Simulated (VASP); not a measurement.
# K2NaScF5 (a cell with a defect) in VASP: a series of runs

Runs on K2NaScF5 (a cell with a defect). Level: PBE. Tasks: single point.

All numbers are computed with VASP 6.6.1; they aren't measurements. Logs are shortened: lines on timing, memory, paths and dates and some standing lists are left out, and cuts for length are marked.

## Step 1: Starting point

The cell holds a defect, 9 atoms: a = 6.012 Å, b = 6.012 Å, c = 6.012 Å, α = 60.00°, β = 60.00°, γ = 60.00°.

## Step 2: Single point, PBE

INCAR

```
  PREC = Accurate
  ENCUT = 520
  EDIFF = 1E-7
  ISMEAR = 1
  SIGMA = 0.15
  LREAL = False
  LASPH = True
  NELM = 100
  ALGO = Normal
  ISIF = 2
  LWAVE = False
  LCHARG = False
  GGA = PE
  NBANDS = 46
```

KPOINTS

```
regular mesh
0
Gamma
  3 3 3
```

POSCAR

```
K2NaScF5
1.0
    0.0000000000      4.2513800000      4.2513800000
    4.2513800000      0.0000000000      4.2513800000
    4.2513800000      4.2513800000      0.0000000000
K Sc F Na
2 1 5 1
Direct
    0.2510621257      0.2491622720      0.2478932723
    0.7510538931      0.7484615584      0.7485944564
    0.0038338140     -0.0040052877     -0.0034459399
    0.7231030865      0.1974090766     -0.1893905038
    0.2659945712      0.8126342505      0.2012181927
    0.2416598846      0.7563346490      0.7642734830
    0.1888357427      0.2776276174      0.7317547479
    0.7996387055      0.7332880147      0.2791213677
    0.5031294544      0.4967992746      0.4971219933
```

Potentials or basis: VASP PAW PBE potentials, release 64 (K_sv, Sc_sv, F, Na_pv).

Started as:

```console
$ cat potpaw_PBE.64/K_sv/POTCAR potpaw_PBE.64/Sc_sv/POTCAR potpaw_PBE.64/F/POTCAR potpaw_PBE.64/Na_pv/POTCAR > POTCAR
$ mpirun -np 1 vasp_std > vasp.out
```

OUTCAR:

```text
PREC = Accurate
   ENCUT = 520
   EDIFF = 1E-7
   ISMEAR = 1
   LREAL = False
   LASPH = True
   NELM = 100
   ISIF = 2
   GGA = PE

 ion  position               nearest neighbor table
   1  0.251  0.249  0.248-   5 2.73   4 2.75   7 2.82   8 2.83
   2  0.751  0.748  0.749-   8 2.73   7 2.74   4 2.82   5 2.84
   3  0.004  0.996  0.997-   6 2.01   4 2.01   7 2.01   8 2.01   5 2.01
   4  0.723  0.197  0.811-   3 2.01   9 2.29   1 2.75   2 2.82
   5  0.266  0.813  0.201-   3 2.01   9 2.29   1 2.73   2 2.84
   6  0.242  0.756  0.764-   3 2.01   9 2.24
   7  0.189  0.278  0.732-   3 2.01   9 2.29   2 2.74   1 2.82
   8  0.800  0.733  0.279-   3 2.01   9 2.29   2 2.73   1 2.83
   9  0.503  0.497  0.497-   6 2.24   8 2.29   5 2.29   4 2.29   7 2.29

  LATTYP: Found a face centered cubic cell.
 ALAT       =     8.5027600000

  Lattice vectors:

 A1 = (   0.0000000000,   4.2513800000,   4.2513800000)
 A2 = (   4.2513800000,   0.0000000000,   4.2513800000)
 A3 = (   4.2513800000,   4.2513800000,   0.0000000000)

Analysis of symmetry for initial positions (statically):
=====================================================================
 Subroutine PRICEL returns:
 Original cell was already a primitive cell.

 Routine SETGRP: Setting up the symmetry group for a
 face centered cubic supercell.

 Subroutine GETGRP returns: Found  1 space group operations
 (whereof  1 operations were pure point group operations)
 out of a pool of 48 trial point group operations.

The static configuration has the point symmetry C_1 .

Analysis of symmetry for dynamics (positions and initial velocities):
=====================================================================
 Subroutine PRICEL returns:
 Original cell was already a primitive cell.

 Routine SETGRP: Setting up the symmetry group for a
 face centered cubic supercell.

 Subroutine GETGRP returns: Found  1 space group operations
 (whereof  1 operations were pure point group operations)
 out of a pool of 48 trial point group operations.

The dynamic configuration has the point symmetry C_1 .

 Subroutine INISYM returns: Found  1 space group operations
 (whereof  1 operations are pure point group operations),
 and found     1 'primitive' translations

----------------------------------------------------------------------------------------

                                     Primitive cell

  volume of cell :     153.6809

  direct lattice vectors                    reciprocal lattice vectors
     0.000000000  4.251380000  4.251380000    -0.117608871  0.117608871  0.117608871
     4.251380000  0.000000000  4.251380000     0.117608871 -0.117608871  0.117608871
     4.251380000  4.251380000  0.000000000     0.117608871  0.117608871 -0.117608871

  length of vectors
     6.012359255  6.012359255  6.012359255     0.203704539  0.203704539  0.203704539

  position of ions in fractional coordinates (direct lattice)
     0.251062126  0.249162272  0.247893272
     0.751053893  0.748461558  0.748594456
     0.003833814  0.995994712  0.996554060
     0.723103086  0.197409077  0.810609496
     0.265994571  0.812634250  0.201218193
     0.241659885  0.756334649  0.764273483
     0.188835743  0.277627617  0.731754748
     0.799638706  0.733288015  0.279121368
     0.503129454  0.496799275  0.497121993

  ion indices of the primitive-cell ions
   primitive index   ion index
                 1           1
                 2           2
                 3           3
                 4           4
                 5           5
                 6           6
                 7           7
                 8           8
                 9           9

----------------------------------------------------------------------------------------

 KPOINTS: regular mesh

Automatic generation of k-mesh.
 Grid dimensions read from file:
 generate k-points for:    3    3    3

 Generating k-lattice:

  Cartesian coordinates                     Fractional coordinates (reciprocal lattice)
    -0.039202957  0.039202957  0.039202957     0.333333333  0.000000000  0.000000000
     0.039202957 -0.039202957  0.039202957     0.000000000  0.333333333  0.000000000
     0.039202957  0.039202957 -0.039202957     0.000000000  0.000000000  0.333333333

  Length of vectors
     0.067901513  0.067901513  0.067901513

  Shift w.r.t. Gamma in fractional coordinates (k-lattice)
     0.000000000  0.000000000  0.000000000

 Subroutine IBZKPT returns following result:
 ===========================================

 Found     14 irreducible k-points:

 Following reciprocal coordinates:
            Coordinates               Weight
  0.000000  0.000000  0.000000      1.000000
  0.333333  0.000000  0.000000      2.000000
  0.000000  0.333333  0.000000      2.000000
  0.000000  0.000000  0.333333      2.000000
  0.333333  0.333333  0.333333      2.000000
  0.333333  0.333333  0.000000      2.000000
  0.000000  0.333333  0.333333      2.000000
  0.333333  0.000000  0.333333      2.000000
 -0.333333  0.333333  0.000000      2.000000
  0.000000 -0.333333  0.333333      2.000000
  0.333333  0.000000 -0.333333      2.000000
  0.333333  0.333333 -0.333333      2.000000
 -0.333333  0.333333 -0.333333      2.000000
  0.333333 -0.333333 -0.333333      2.000000
   k-points           NKPTS =     14   k-points in BZ     NKDIM =     14   number of bands    NBANDS=     46
   number of dos      NEDOS =    301   number of ions     NIONS =      9
   total plane-waves  NPLWV = 110592
   dimension x,y,z NGX =    48 NGY =   48 NGZ =   48
   dimension x,y,z NGXF=    96 NGYF=   96 NGZF=   96
   ions per type =               2   1   5   1
   NGX,Y,Z   is equivalent  to a cutoff of  13.27, 13.27, 13.27 a.u.
   NGXF,Y,Z  is equivalent  to a cutoff of  26.54, 26.54, 26.54 a.u.
 SYSTEM =  unknown system
   PREC   = accura    normal or accurate (medium, high low for compatibility)
   ISTART =      0    job   : 0-new  1-cont  2-samecut
   ICHARG =      2    charge: 1-file 2-atom 10-const
   ISPIN  =      1    spin polarized calculation?
   LNONCOLLINEAR =      F non collinear calculations
   LSORBIT =      F    spin-orbit coupling
   LASPH  =      T    aspherical Exc in radial PAW
   ENCUT  =  520.0 eV  38.22 Ry    6.18 a.u.  11.18 11.18 11.18*2*pi/ulx,y,z
   NELM   =    100;   NELMIN=  2; NELMDL= -5     # of ELM steps
   EDIFF  = 0.1E-06   stopping-criterion for ELM
   LREAL  =      F    real-space projection
   EDIFFG = 0.1E-05   stopping-criterion for IOM
   NSW    =      0    number of steps for IOM
   IBRION =     -1    ionic relax: 0-MD 1-quasi-New 2-CG
   NFREE  =      0    steps in history (QN), initial steepest desc. (CG)
   ISIF   =      2    stress and relaxation
   ISYM   =      2    0-nonsym 1-usesym 2-fastsym
   POTIM  = 0.5000    time-step for ionic-motion
   TEBEG  =    0.0;   TEEND  =   0.0 temperature during run
   PSTRESS=    0.0 pullay stress
   NELECT =      71.0000    total number of electrons
   NUPDOWN=      -1.0000    fix difference up-down
   EMIN   =  10.00;   EMAX   =-10.00  energy-range for DOS
   EFERMI =   0.00;   METHOD = LEGACY
   ISMEAR =     1;   SIGMA  =   0.15  broadening in eV -4-tet -1-fermi 0-gaus
   EFERMI_NEDOS =   21; number of points for ismear=-14 and -15
   IALGO  =     38    algorithm
   IMIX   =      4    mixing-type and parameters
     AMIX     =   0.40;   BMIX     =  1.00
     AMIX_MAG =   1.60;   BMIX_MAG =  1.00
  volume/ion in A,a.u.               =      17.08       115.23
  Fermi-wavevector in a.u.,A,eV,Ry     =   1.265574  2.391589 21.792161  1.601679
  Thomas-Fermi vector in A             =   2.398820
   LORBIT       =      0    0 simple, 1 ext, 2 COOP (PROOUT), +10 PAW based schemes
   GGA     = PE    functional components
   LHFCALC =     F    Hartree Fock is set to
   AEXX    =    0.0000 exact exchange contribution
   IVDW    =     0    specifies the selected vdW correction
   LEPSILON=     F    determine dielectric tensor
   LRPA    =     F    only Hartree local field effects (RPA)
 non-spin polarized calculation
 Methfessel and Paxton  Order N= 1 SIGMA  =   0.15
  energy-cutoff  :      520.00
  volume of cell :      153.68
 maximum number of plane-waves:      4152
 NGX is ok and might be reduce to    48
   NGX = 23   NGY = 23   NGZ = 23

 number of electron      70.9999998 magnetization

 Free energy of the ion-electron system (eV)
  ---------------------------------------------------
  ext. energy  EPLUGINS =         0.00000000
  ---------------------------------------------------
  free energy    TOTEN  =       -45.22263181 eV

  energy without entropy =      -45.22525345  energy(sigma->0) =      -45.22350569

 E-fermi :   2.9837     XC(G=0):  -8.6919

 val. band max:        2.9587157436   @ k =   0.3333   0.0000   0.3333
 cond. band min:       3.1199046576   @ k =   0.3333  -0.3333  -0.3333
 fundamental gap:      0.1611889140
 Fermi energy:         2.9836695036

 k-point     1 :       0.0000    0.0000    0.0000
  band No.  band energies     occupation
      1     -48.4899      2.00000
      2     -28.6643      2.00000
      3     -28.6409      2.00000
      4     -27.4249      2.00000
      5     -27.4248      2.00000
      6     -27.2732      2.00000
[... 38 lines left out ...]
     45       7.5758      0.00000
     46       7.5763      0.00000

 k-point     2 :       0.3333    0.0000    0.0000
  band No.  band energies     occupation
      1     -48.4899      2.00000
      2     -28.6587      2.00000
      3     -28.6463      2.00000
      4     -27.4246      2.00000
      5     -27.4241      2.00000
      6     -27.2732      2.00000
[... 38 lines left out ...]
     45       7.8502      0.00000
     46       7.9697      0.00000

 k-point     3 :       0.0000    0.3333    0.0000
  band No.  band energies     occupation
      1     -48.4899      2.00000
      2     -28.6587      2.00000
      3     -28.6463      2.00000
      4     -27.4247      2.00000
      5     -27.4239      2.00000
      6     -27.2732      2.00000
[... 38 lines left out ...]
     45       7.8509      0.00000
     46       7.9737      0.00000

 k-point     4 :       0.0000    0.0000    0.3333
  band No.  band energies     occupation
      1     -48.4899      2.00000
      2     -28.6587      2.00000
      3     -28.6463      2.00000
      4     -27.4247      2.00000
      5     -27.4239      2.00000
      6     -27.2732      2.00000
[... 430 lines left out ...]
     45       8.1084      0.00000
     46       8.2622      0.00000

 k-point    13 :      -0.3333    0.3333   -0.3333
  band No.  band energies     occupation
      1     -48.4899      2.00000
      2     -28.6536      2.00000
      3     -28.6514      2.00000
      4     -27.4247      2.00000
      5     -27.4233      2.00000
      6     -27.2734      2.00000
[... 38 lines left out ...]
     45       8.1085      0.00000
     46       8.2644      0.00000

 k-point    14 :       0.3333   -0.3333   -0.3333
  band No.  band energies     occupation
      1     -48.4899      2.00000
      2     -28.6536      2.00000
      3     -28.6506      2.00000
      4     -27.4248      2.00000
      5     -27.4243      2.00000
      6     -27.2728      2.00000
[... 38 lines left out ...]
     45       7.9390      0.00000
     46       8.0977      0.00000

------------------------ aborting loop because EDIFF is reached ----------------------------------------

  FORCE on cell =-STRESS in cart. coord.  units (eV):
  Direction    XX          YY          ZZ          XY          YZ          ZX
  --------------------------------------------------------------------------------------
  -------------------------------------------------------------------------------------
  Total        2.2301751      2.1671534      2.1657325      0.0087944      0.0001100      0.0176672
  in kB       23.2503653     22.5933413     22.5785282      0.0916844      0.0011470      0.1841863
  external PRESSURE =      22.8074116 kB  Pullay stress =       0.0000000 kB

 VOLUME and BASIS-vectors are now :
 -----------------------------------------------------------------------------
  energy-cutoff  :      520.00
  volume of cell :      153.68
      direct lattice vectors                 reciprocal lattice vectors
     0.000000000  4.251380000  4.251380000    -0.117608871  0.117608871  0.117608871
     4.251380000  0.000000000  4.251380000     0.117608871 -0.117608871  0.117608871
     4.251380000  4.251380000  0.000000000     0.117608871  0.117608871 -0.117608871

 POSITION                                       TOTAL-FORCE (eV/Angst)
 -----------------------------------------------------------------------------------
      2.11317      2.12125      2.12664         0.003414      0.004461      0.005156
      6.36455      6.37558      6.37501         0.003086      0.001262      0.000137
      8.47108      4.25303      4.25065         0.075665      0.000729     -0.007001
      4.28547      6.52039      3.91345        -0.000617     -0.097207     -0.006263
      4.31027      1.98630      4.58566         0.002374      0.093102      0.008056
      6.46468      4.27661      4.24285        -0.082110     -0.004211      0.000446
      4.29127      3.91378      1.98311         0.001995     -0.005569      0.095596
      4.30414      4.58622      6.51705        -0.000059      0.007708     -0.093392
      4.22554      4.25245      4.25108        -0.003748     -0.000276     -0.002734
 -----------------------------------------------------------------------------------
    total drift:                                0.000277      0.000119      0.000175

  FREE ENERGIE OF THE ION-ELECTRON SYSTEM (eV)
  ---------------------------------------------------
  free  energy   TOTEN  =       -45.2226318140 eV

  energy  without entropy=      -45.2252534505  energy(sigma->0) =      -45.22350569
```

Run time: 4.5 min. Hardware: 1 thread of Intel Xeon Platinum 8259CL at 2.50GHz (Skylake/Cascade Lake), shared host; peak memory 0.37 GiB.

Results:

* Free energy: -45.2226 eV
* Pressure: 2.3 GPa
* Largest force: 0.097 eV/Å
* Band gap on the k mesh: none (metal or under the smearing width)

Forces on the atoms (eV/Å):
```
K    0.003  0.004  0.005
K    0.003  0.001  0.000
Sc   0.076  0.001 -0.007
F   -0.001 -0.097 -0.006
F    0.002  0.093  0.008
F   -0.082 -0.004  0.000
F    0.002 -0.006  0.096
F    0.000  0.008 -0.093
Na  -0.004  0.000 -0.003
```

Levels at points of the mesh, in eV from the Fermi level:
| k point | band 32 | band 33 | band 34 | band 35 | band 36 | band 37 | band 38 | band 39 | band 40 | band 41 |
| --- | --- | --- | --- | --- | --- | --- | --- | --- | --- | --- |
| (0.00, 0.00, 0.00) | -6.21 | -6.05 | -6.05 | -6.00 | -0.83 | 1.12 | 1.12 | 1.36 | 2.20 | 3.53 |

Caveat: the k mesh is coarse (spacing up to 0.43 Å⁻¹), so the values aren't converged; an odd number of electrons without spin polarisation forces a metal; a magnetic or distorted state may lie lower.

## Step 3: Single point, PBE

INCAR

```
SYSTEM = K2NaScF5
PREC = Accurate
ENCUT = 520
EDIFF = 1E-6
ISMEAR = 1
SIGMA = 0.15
LREAL = .FALSE.
LASPH = .TRUE.
NELM = 100
ALGO = Fast
ISIF = 2
LWAVE = .FALSE.
LCHARG = .TRUE.
GGA = PE
LELF = .TRUE.
LVHAR = .TRUE.
NBANDS = 46
```

KPOINTS

```
Automatic mesh
0
G
  3 3 3
  0 0 0
```

POSCAR

```
K2NaScF5
1.0
    0.0000000000      4.2513800000      4.2513800000
    4.2513800000      0.0000000000      4.2513800000
    4.2513800000      4.2513800000      0.0000000000
K Sc F Na
2 1 5 1
Direct
    0.2517895366      0.2490993513      0.2534631108
    0.7523279500      0.7480142918      0.7539928212
    0.0044409110     -0.0038980284      0.0058736222
    0.8003155446      0.2771338953      0.1920288236
    0.2408674360      0.7599471231      0.2412863588
    0.1901375553      0.7332374429      0.8015211531
    0.2669152134      0.2006564927      0.7245383852
    0.7230558078      0.8103589893      0.2688390593
    0.5039243728      0.4966610842      0.5053434414
```

Potentials or basis: VASP PAW PBE potentials, release 64 (K_sv, Sc_sv, F, Na_pv).

Started as:

```console
$ cat potpaw_PBE.64/K_sv/POTCAR potpaw_PBE.64/Sc_sv/POTCAR potpaw_PBE.64/F/POTCAR potpaw_PBE.64/Na_pv/POTCAR > POTCAR
$ mpirun -np 1 vasp_std > vasp.out
```

Run time: 15 min. Hardware: 1 thread of Intel Xeon Platinum 8259CL at 2.50GHz (Skylake/Cascade Lake), shared host; peak memory 0.39 GiB.

It converged, with:

```
Free energy            : -45.2228 eV
Pressure               : 2.3 GPa
Largest force          : 0.093 eV/Å
Band gap on the k mesh : none (metal or under the smearing width)
```

Forces on the atoms (eV/Å):
```
K   -0.008  0.007  0.000
K   -0.003 -0.003  0.002
Sc   0.002 -0.081 -0.005
F    0.088 -0.002  0.010
F    0.001  0.085 -0.001
F   -0.083 -0.002 -0.010
F   -0.010 -0.002  0.092
F    0.010 -0.001 -0.088
Na   0.002 -0.001 -0.001
```

Levels at points of the mesh, in eV from the Fermi level:
```tsv
k point	band 34	band 35	band 36	band 37	band 38	band 39
(0.00, 0.00, 0.00)	-6.05	-5.99	-0.83	1.12	1.12	1.35
```

Caveat: the k mesh is coarse (spacing up to 0.43 Å⁻¹), so the values aren't converged; an odd number of electrons without spin polarisation forces a metal; a magnetic or distorted state may lie lower.

(Part 1 of 2 ends here.)
